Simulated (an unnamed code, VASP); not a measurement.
**Cross-check of CaS between VASP and the unnamed code**

Wanted: the spread between two codes on one cell, functional and k mesh. The cell comes out of the VASP series on this material, whose earlier steps may have relaxed, scaled or displaced it; both programs get it as it stands.

Calculated with the unnamed code; plane waves, with VASP 6.6.1 beside it; band structure at HSE06.

## 1. The starting structure

Symmetry: Fm-3m, No. 225, cubic system. The conventional cell has a = 5.686 Å, b = 5.686 Å, c = 5.686 Å, α = 90.00°, β = 90.00°, γ = 90.00°. Nearest to Ca lie 6 S at 2.84 Å. S has 6 Ca at 2.84 Å nearest. Farther neighbours and most contacts between anions are not listed.

## 2. The unnamed code: band structure, HSE06

The unnamed code runs on its default PAW (the set named soft_2) files.

The same path points are solved in both programs, so levels can be compared one by one.

The input, input.yaml:

```yaml
crystal:
  lattice:
    - [0.0, 2.843, 2.843]
    - [2.843, 0.0, 2.843]
    - [2.843, 2.843, 0.0]
  atoms:
    - { symbol: Ca, position: [0.0, 0.0, 0.0] }
    - { symbol: S, position: [0.5, 0.5, 0.5] }
hamiltonian:
  xc: { exchange: pbe, correlation: pbe, exx: { coeff: 0.25, omega: 0.2 } }
  pseudopotentials: { kind: paw }
kpoints:
  mp_grid: { grid: [4, 4, 4] }
  band_path:
    path:
      - [0.0, 0.0, 0.0]
      - [0.5, 0.0, 0.5]
      - [0.5, 0.21429, 0.71429]
      - [0.41071, 0.33929, 0.75]
      - [0.16071, 0.16071, 0.32143]
      - [0.21429, 0.21429, 0.21429]
      - [0.55357, 0.39286, 0.55357]
      - [0.58929, 0.25, 0.66071]
      - [0.5, 0.28571, 0.71429]
      - [0.5, 0.5, 0.5]
      - [0.375, 0.375, 0.75]
      - [0.5, 0.0, 0.5]
    npoints: 1
scf:
  occupations: { method: gaussian, width: 0.02 }
  n_extra_bands: 7
output:
  forces: true
  stress: true
  eigenvalues: true
  write_density: true
  write_potential: true
  elf: true
  volumetric_format: npy
```

The run is started by

```
$ dft run input.yaml --threads 4 --pin off --max-ram 9216MiB --backend cpu --events-out ev --progress --plain --runs-dir out
```

Numbers of over 12 decimals in the logs are rounded to 6 here.

The log of the run:

```text
Warning: output.stress: scf.convergence.dr2_threshold = 1e-7 eV (the SCF's general default) is looser than the 2e-10 eV advised for a printed stress (1e-10 eV for each atom of the cell: 2). What an SCF threshold leaves in a stress goes as its square root, and in the free energy as the threshold itself, and one threshold admits the most on a small cell: [figures from the program's tests cut] Set scf.convergence.dr2_threshold to 2e-10 eV or tighter. The threshold is an SCF's pass mark: one that does not reach it within its budget of iterations ends unconverged, or closes short of it on a stop that the run arms, and scf.convergence.dr2_threshold's page says what that costs each kind of run
Warning: output.stress: scf.exx.energy_threshold = 1e-6 eV is looser than the 2e-8 eV advised for a stress under a hybrid functional (1e-8 eV for each atom of the cell: 2). Every SCF of the exchange loop can meet its threshold on dr2 while the loop round them stops early: no threshold on dr2 bounds what that leaves in the stress. Set scf.exx.energy_threshold to 2e-8 eV or tighter. The threshold is the loop's pass mark: a loop that does not reach it within its budget of cycles ends unconverged, and scf.exx.energy_threshold's page has the law
scf.n_extra_bands = 7 over 8 filled bands (N_el = 16.0): the run solves 15 bands
Engine: dft, aarch64-unknown-linux-gnu
Pseudopotentials: kind: paw
Pseudopotential: Ca, paw, valence charge 10, recommended cutoff 420 eV (normal), Ca.paw
Pseudopotential: S, paw, valence charge 6, recommended cutoff 420 eV (normal), S.paw
Functional definition: unnamed
  parameter a_1 = 0.25
  parameter omega_1 = 0.2/angstrom
  exchange = pbe_x + (-a_1)*pbe_x_sr(omega_1) + a_1*exact_x_sr(omega_1)
  correlation = pbe_c
Crystal: 2 atoms, lattice volume = 45.958 Å³
Basis set: ecut = 420 eV, 893 PW (Γ), exchange–correlation on 54×54×54 points (8 copies of the dense FFT grid, shifted against one another)
Bands: 15, of which v1, the nominal top of the filled ones, is band 8 counted from 1 (7 counted from 0)
Symmetry: 48 space group operations
Space group: Fm-3m (ITA 225), of the structure as read, at distance tolerance 3.6e-5 Å
k-points: 8 of 64
Non-local potential: Ca, projectors of the file, l = 0: 3, l = 1: 2, l = 2: 2
Non-local potential: S, projectors of the file, l = 0: 2, l = 1: 2, l = 2: 2
PAW form: soft (Blöchl's): semilocal exchange-correlation on the pseudo side does not see the compensation charge
PAW frozen core: Ca, regenerated for the run's functional, and the local potential with it (the file was generated under x = pbe(κ = 0.804, μ = 0.219515), c = pbe(β = 0.066725))
PAW frozen core: S, regenerated for the run's functional, and the local potential with it (the file was generated under x = pbe(κ = 0.804, μ = 0.219515), c = pbe(β = 0.066725))
PAW one-centre angular grid: Ca, 110 points (default); XC on 64 Gauss nodes
PAW one-centre angular grid: S, 110 points (default); XC on 64 Gauss nodes
Initial density: superposition of atomic densities (neutral atoms: chi_scale 0, normalization atom), corrected by the library's trained network
Initial wavefunctions: pseudopotential atomic-orbital guess
Functional: x = pbe(κ = 0.804, μ = 0.219515), c = pbe(β = 0.066725), warm-up for x = pbe(κ = 0.804, μ = 0.219515) + 0.25 (exact − pbe) at short range (hse, ω = 0.2 Å⁻¹), c = pbe(β = 0.066725)
SCF iter   1: F=—  HF=-2723.247767 eV  |F-HF|=—  |Δ(HF+E_count)|=         —  Δρ=4.64e-4  dr2=8.98e-5  ethr=1.77e-3  ⟨swp⟩=2.0  Hψ=918  notcnv=0
preconditioner: auto → none  [insulator: Δε(μ)=2.334 eV  Ē_g=17.415 eV  σ=0.020 eV  W_gap=1.00  n_scr=14 (ndim 8)  ℏωp=20.5 eV  f_vac=0.000  D(μ)=0.00/eV (n_scr^D=0)]
iter 2 solved again at ethr=3.24e-8 eV; its pass at ethr=5.61e-7 eV (dr2=5.19e-6 eV) is discarded
SCF iter   2: F=-2723.247795 eV  HF=-2723.247767 eV  |F-HF|=2.83e-5  |Δ(HF+E_count)|=   6.02e-7  Δρ=1.45e-4  dr2=5.17e-6  ethr=3.24e-8  ⟨swp⟩=2.4  Hψ=492  notcnv=0  defer=1
SCF 1 stopped early in 2 iterations: F = -2723.247795 eV  dr2 = 5.17e-6
  greatest PAW one-centre occupation: 0.995 electrons in one spin orbital (limit 2), on the Ca atom at site 0 (counted from 0), in its partial waves of l = 0
Initial density: handed on by an earlier stage of this run
Initial wavefunctions: those handed on with the density
Functional: x = pbe(κ = 0.804, μ = 0.219515) + 0.25 (exact − pbe) at short range (hse, ω = 0.2 Å⁻¹), c = pbe(β = 0.066725)
Exchange kernel: α = 0.2500, screened, ω = 0.2000 Å⁻¹, Wigner–Seitz truncation, v(0) = 1103.7257 eV·Å³, q-mesh 4×4×4, nearest image of the exchange supercell L = 16.08 Å, pair-density grid 15×15×15, without the augmentation charges, whose exchange is taken in its separable form by FFT convolution over the k-point mesh (sized by the pseudopotential files, 24×24×24 at the most), smooth part of the exact exchange by density-matrix convolution
Frozen-core exchange: fock
SCF iter   1: F=—  HF=-2724.800500 eV  |F-HF|=—  |Δ(HF+E_count)|=         —  Δρ=4.09e-3  dr2=1.38e-2  ethr=3.23e-7  ⟨swp⟩=9.9  Hψ=719  notcnv=0
preconditioner: auto → none  [insulator: Δε(μ)=3.485 eV  Ē_g=12.355 eV  σ=0.020 eV  W_gap=1.00  n_scr=14 (ndim 8)  ℏωp=15.5 eV  f_vac=0.000  D(μ)=0.00/eV (n_scr^D=0)]
SCF iter   2: F=—  HF=-2724.794885 eV  |F-HF|=—  |Δ(HF+E_count)|=   5.61e-3  Δρ=1.75e-3  dr2=1.36e-3  ethr=3.23e-7  ⟨swp⟩=4.5  Hψ=445  notcnv=0
SCF iter   3: F=—  HF=-2724.798116 eV  |F-HF|=—  |Δ(HF+E_count)|=   3.23e-3  Δρ=9.39e-4  dr2=3.68e-4  ethr=3.23e-7  ⟨swp⟩=4.4  Hψ=377  notcnv=0
SCF iter   4: F=—  HF=-2724.797993 eV  |F-HF|=—  |Δ(HF+E_count)|=   1.24e-4  Δρ=3.37e-4  dr2=5.27e-5  ethr=3.23e-7  ⟨swp⟩=3.0  Hψ=229  notcnv=0
SCF iter   5: F=—  HF=-2724.797983 eV  |F-HF|=—  |Δ(HF+E_count)|=   9.84e-6  Δρ=2.29e-5  dr2=5.80e-6  ethr=2.32e-7  ⟨swp⟩=2.8  Hψ=206  notcnv=0
SCF iter   6: F=—  HF=-2724.798022 eV  |F-HF|=—  |Δ(HF+E_count)|=   3.85e-5  Δρ=7.46e-5  dr2=4.83e-6  ethr=9.11e-10  ⟨swp⟩=4.8  Hψ=430  notcnv=0
SCF iter   7: F=-2724.798019 eV  HF=-2724.798020 eV  |F-HF|=1.02e-6  |Δ(HF+E_count)|=   1.69e-6  Δρ=6.92e-6  dr2=1.79e-7  ethr=9.11e-10  ⟨swp⟩=4.8  Hψ=289  notcnv=0
SCF 2 stopped early in 7 iterations: F = -2724.798019 eV  dr2 = 1.79e-7
  greatest PAW one-centre occupation: 0.996 electrons in one spin orbital (limit 2), on the Ca atom at site 0 (counted from 0), in its partial waves of l = 0
hybrid outer 1: dexx = +3.878e-3 eV, tail = 4.58e-6 eV
Exchange kernel: α = 0.2500, screened, ω = 0.2000 Å⁻¹, Wigner–Seitz truncation, v(0) = 1103.7257 eV·Å³, q-mesh 4×4×4, nearest image of the exchange supercell L = 16.08 Å, pair-density grid 15×15×15, without the augmentation charges, whose exchange is taken in its separable form by FFT convolution over the k-point mesh (sized by the pseudopotential files, 24×24×24 at the most), smooth part of the exact exchange by density-matrix convolution
Frozen-core exchange: fock
SCF iter   1: F=—  HF=-2724.798011 eV  |F-HF|=—  |Δ(HF+E_count)|=         —  Δρ=3.39e-5  dr2=2.65e-7  ethr=1.43e-7  ⟨swp⟩=4.4  Hψ=318  notcnv=0
preconditioner: auto → none  [insulator: Δε(μ)=3.419 eV  Ē_g=12.239 eV  σ=0.020 eV  W_gap=1.00  n_scr=14 (ndim 8)  ℏωp=15.5 eV  f_vac=0.000  D(μ)=0.00/eV (n_scr^D=0)]
SCF iter   2: F=—  HF=-2724.798011 eV  |F-HF|=—  |Δ(HF+E_count)|=   6.58e-8  Δρ=1.40e-5  dr2=2.17e-8  ethr=1.20e-9  ⟨swp⟩=3.1  Hψ=227  notcnv=0
SCF iter   3: F=-2724.798011 eV  HF=-2724.798011 eV  |F-HF|=1.34e-9  |Δ(HF+E_count)|=   3.53e-9  Δρ=1.64e-6  dr2=7.71e-9  ethr=9.60e-11  ⟨swp⟩=3.1  Hψ=241  notcnv=0
SCF 3 converged in 3 iterations: F = -2724.798011 eV  dr2 = 7.71e-9
  Residual-converged pass: ⟨swp⟩=2.6  Hψ=200  notcnv=0  max |occ|·‖R‖ = 2.3e-6 eV (tolerance 2.4e-6 eV)  dr2=7.78e-9  dr2_onsite=7.19e-11  max |Δocc| = 0.0e0
hybrid outer 2: dexx = +5.753e-8 eV, tail = 1.70e-8 eV, Δε = 8.97e-4 eV (about 6.08e-5 eV left of the loop's levels)
NSCF: frozen V_eff on 12 k-points
hybrid SCF converged: 2 outer / 10 inner (+2 warm-up), last move |dexx| = 5.75e-8 eV, tail = 1.70e-8 eV
Stability not checked: this state was not tested for a lower state beside it, because the functional holds exact exchange (a hybrid, or Hartree-Fock), whose exchange loop this test does not read (fock_operator; see scf.lower_state_search)
Free energy (F): -2724.798011 eV
Frozen-core exchange: fock
Harris-Foulkes:  -2724.798011 eV  (|F-HF|=1.34e-9)
Internal energy: -2724.798011 eV  (E = F + TS)
E sigma→0 (E₀):  -2724.798011 eV
Fermi energy:    7.091111 eV
--- Per-component energies (eV) ---
  E_band       = -162.095597
  E_kinetic    = 386.459191
  E_local      = -819.513079  (includes V_loc(G=0)·N_el)
  E_nonlocal   = 91.168633
  E_hartree    = 268.754389
  E_xc         = -188.788004
  E_vxc        = -207.576379  (∫ρ·V_xc dr)
  E_exx        = -40.430875  (= α·E_x^exact, valence–valence)
  E_paw        = -1467.068501  (= ΣΔE_a)
  E_vpaw       = -69.280776  (= ΣTr[D̂ρ^β])
  E_aug_tail   = -0.000004  (compensation charges beyond the density's cutoff)
  E_ewald      = -955.134092
  E_core_change = -0.245671  (= ΣΔE_core)
  E_smearing   = -0.000000  (= −TS)
  E_closure    = 0.000001  (closes the sum)
  Σ components = -2724.798011   (vs F -2724.798011, Δ=0.00e0)
--- Forces (eV/Å), atoms counted from 1 ---
  atom   1  Ca    -0.00000000     0.00000000    -0.00000000
  atom   2  S      0.00000000    -0.00000000     0.00000000
  max |Σ_I F_I| component: 3.62e-30 eV/Å
--- Stress (GPa, compression-positive) ---
        0.478961       0.000000       0.000000
       -0.000000       0.478961       0.000000
       -0.000000       0.000000       0.478961
  P = ⅓ Tr σ = 0.4790 GPa (4.790 kbar)
--- Band table (eV; the first three rows and the last of 8) ---
  k-point 0: bands = [... 4 lower, -7.1352, 5.3816, 5.3816, 5.3816, 10.6190, 10.8787, 10.8787, 10.8787, ... 3 higher]
  k-point 1: bands = [... 4 lower, -6.7043, 3.4122, 4.6866, 4.6866, 10.8646, 11.7940, 11.7940, 12.9411, ... 3 higher]
  k-point 2: bands = [... 4 lower, -6.2161, 1.9826, 4.1552, 4.1552, 11.5910, 13.0729, 13.3077, 13.3077, ... 3 higher]
  k-point 7: bands = [... 4 lower, -6.2919, 3.4068, 3.4068, 3.6969, 11.5497, 11.5497, 12.7744, 13.5087, ... 3 higher]
```

Run time: 9.7 s. Hardware: 4 threads of Arm Neoverse V2, shared host; peak memory 0.54 GiB; 34 s of CPU time.

In the SCF lines HF is the Harris–Foulkes energy and dr2 the Hartree energy of the density residual, in eV; the loop may stop once dr2 is under the threshold and the program's other checks hold. Hψ counts applications of the Hamiltonian.

## 3. VASP: band structure, HSE06

The same cell, functional, mesh and smearing now go to VASP, with its own data sets and cutoff.

Lines of VASP's logs that name or quote its potential files are left out.

The input, INCAR:

```
SYSTEM = CaS
PREC = Accurate
ENCUT = 400
EDIFF = 1E-06
NELM = 100
ISMEAR = 0
SIGMA = 0.02
LREAL = .FALSE.
ALGO = Normal
LHFCALC = .TRUE.
AEXX = 0.25
GGA = PE
HFSCREEN = 0.2
LASPH = .TRUE.
NBANDS = 14
PRECFOCK = Fast
LORBIT = 11
LWAVE = .FALSE.
LCHARG = .FALSE.
KPAR = 4
ISIF = 2
```

The input, POSCAR:

```
CaS
1.0
    0.0000000000      2.8430000000      2.8430000000
    2.8430000000      0.0000000000      2.8430000000
    2.8430000000      2.8430000000      0.0000000000
Ca S
1 1
Direct
    0.0000000000      0.0000000000      0.0000000000
    0.5000000000      0.5000000000      0.5000000000
```

The input, KPOINTS:

```
Automatic mesh
0
Gamma
4 4 4
0 0 0
```

The input, KPOINTS_OPT:

```
Line mode
8
Line-mode
Reciprocal
  0.00000000   0.00000000   0.00000000 GAMMA
  0.50000000   0.00000000   0.50000000 X

  0.50000000   0.00000000   0.50000000 X
  0.50000000   0.25000000   0.75000000 W

  0.50000000   0.25000000   0.75000000 W
  0.37500000   0.37500000   0.75000000 K

  0.37500000   0.37500000   0.75000000 K
  0.00000000   0.00000000   0.00000000 GAMMA

  0.00000000   0.00000000   0.00000000 GAMMA
  0.50000000   0.50000000   0.50000000 L

  0.50000000   0.50000000   0.50000000 L
  0.62500000   0.25000000   0.62500000 U

  0.62500000   0.25000000   0.62500000 U
  0.50000000   0.25000000   0.75000000 W

  0.50000000   0.25000000   0.75000000 W
  0.50000000   0.50000000   0.50000000 L

  0.50000000   0.50000000   0.50000000 L
  0.37500000   0.37500000   0.75000000 K

  0.62500000   0.25000000   0.62500000 U
  0.50000000   0.00000000   0.50000000 X
```

PAW data sets: Ca_sv and S (PBE family, release 64).

The run is started by

```
$ mpirun -np 4 vasp_std
```

The log of the run:

```text
[banner, memory and clock lines left out]
running    4 mpi-ranks, on    1 nodes
 distrk:  each k-point on    1 cores,    4 groups
 distr:  one band on    1 cores,    1 groups

 POSCAR found type information on POSCAR CaS
 POSCAR found :  2 types and       2 ions
 LDA part: xc-table for (Slater+PW92), standard interpolation
 found WAVECAR, reading the header
 POSCAR, INCAR and KPOINTS ok, starting setup
 FFT: planning ... GRIDC
 FFT: planning ... GRID_SOFT
 FFT: planning ... GRID
 reading WAVECAR
 the WAVECAR file was read successfully
 initial charge from wavefunction
 entering main loop
       N       E                     dE             d eps       ncg     rms          rms(c)
DAV:   1    -0.116698829502E+02   -0.11670E+02   -0.18403E-01   254   0.366E+00    0.111E+00
DAV:   2    -0.116708742177E+02   -0.99127E-03   -0.14955E-02   254   0.112E+00    0.751E-01
DAV:   3    -0.116695704908E+02    0.13037E-02   -0.17576E-03   274   0.397E-01    0.490E-01
DAV:   4    -0.116693273396E+02    0.24315E-03   -0.45714E-04   344   0.182E-01    0.299E-01
DAV:   5    -0.116692412553E+02    0.86084E-04   -0.62156E-05   306   0.636E-02    0.160E-01
DAV:   6    -0.116692080899E+02    0.33165E-04   -0.18166E-05   284   0.296E-02    0.776E-02
DAV:   7    -0.116691973446E+02    0.10745E-04   -0.58396E-06   278   0.164E-02    0.355E-02
DAV:   8    -0.116691939056E+02    0.34390E-05   -0.14290E-06   222   0.957E-03    0.165E-02
DAV:   9    -0.116691928526E+02    0.10530E-05   -0.60448E-07   184   0.676E-03    0.733E-03
DAV:  10    -0.116691925955E+02    0.25710E-06   -0.27251E-07   148   0.451E-03
   1 F= -.11669193E+02 E0= -.11669193E+02  d E =-.705181E-12
 Start KPOINTS_OPT (optional k-point list driver)
k-point batch [1-8\80]
       N       E                     dE             ncg
DAV:   1    -0.682872670623E+03   -0.26384E+04      224
DAV:   2    -0.162210668180E+04   -0.93923E+03      278
DAV:   3    -0.168019694486E+04   -0.58090E+02      310
DAV:   4    -0.168225667646E+04   -0.20597E+01      326
DAV:   5    -0.168229699144E+04   -0.40315E-01      296
DAV:   6    -0.168229767674E+04   -0.68530E-03      320
DAV:   7    -0.168229769085E+04   -0.14115E-04      260
DAV:   8    -0.168229769100E+04   -0.14424E-06      184
[...]
k-point batch [73-80\80]
       N       E                     dE             ncg
DAV:   1    -0.757973011948E+03   -0.50228E+04      224
DAV:   2    -0.165832473007E+04   -0.90035E+03      272
DAV:   3    -0.171065412724E+04   -0.52329E+02      290
DAV:   4    -0.171237345833E+04   -0.17193E+01      336
DAV:   5    -0.171240066132E+04   -0.27203E-01      272
DAV:   6    -0.171240101942E+04   -0.35810E-03      336
DAV:   7    -0.171240102623E+04   -0.68046E-05      240
DAV:   8    -0.171240102630E+04   -0.74886E-07      208
```

(Part 1 of 2 ends here.)

[Lines on the potential files, build, host, timing and source positions are cut from VASP's logs without a mark.]

[Logs are printed without paths, hosts, clocks, repeated set-up lines and the standing remarks that a program may print on its own settings, such as how far it seeks lower states.]

[Hosts, paths, dates, database ids (printed as entryN), source tags and the programs' standing remarks are cut or masked in the printed files.]
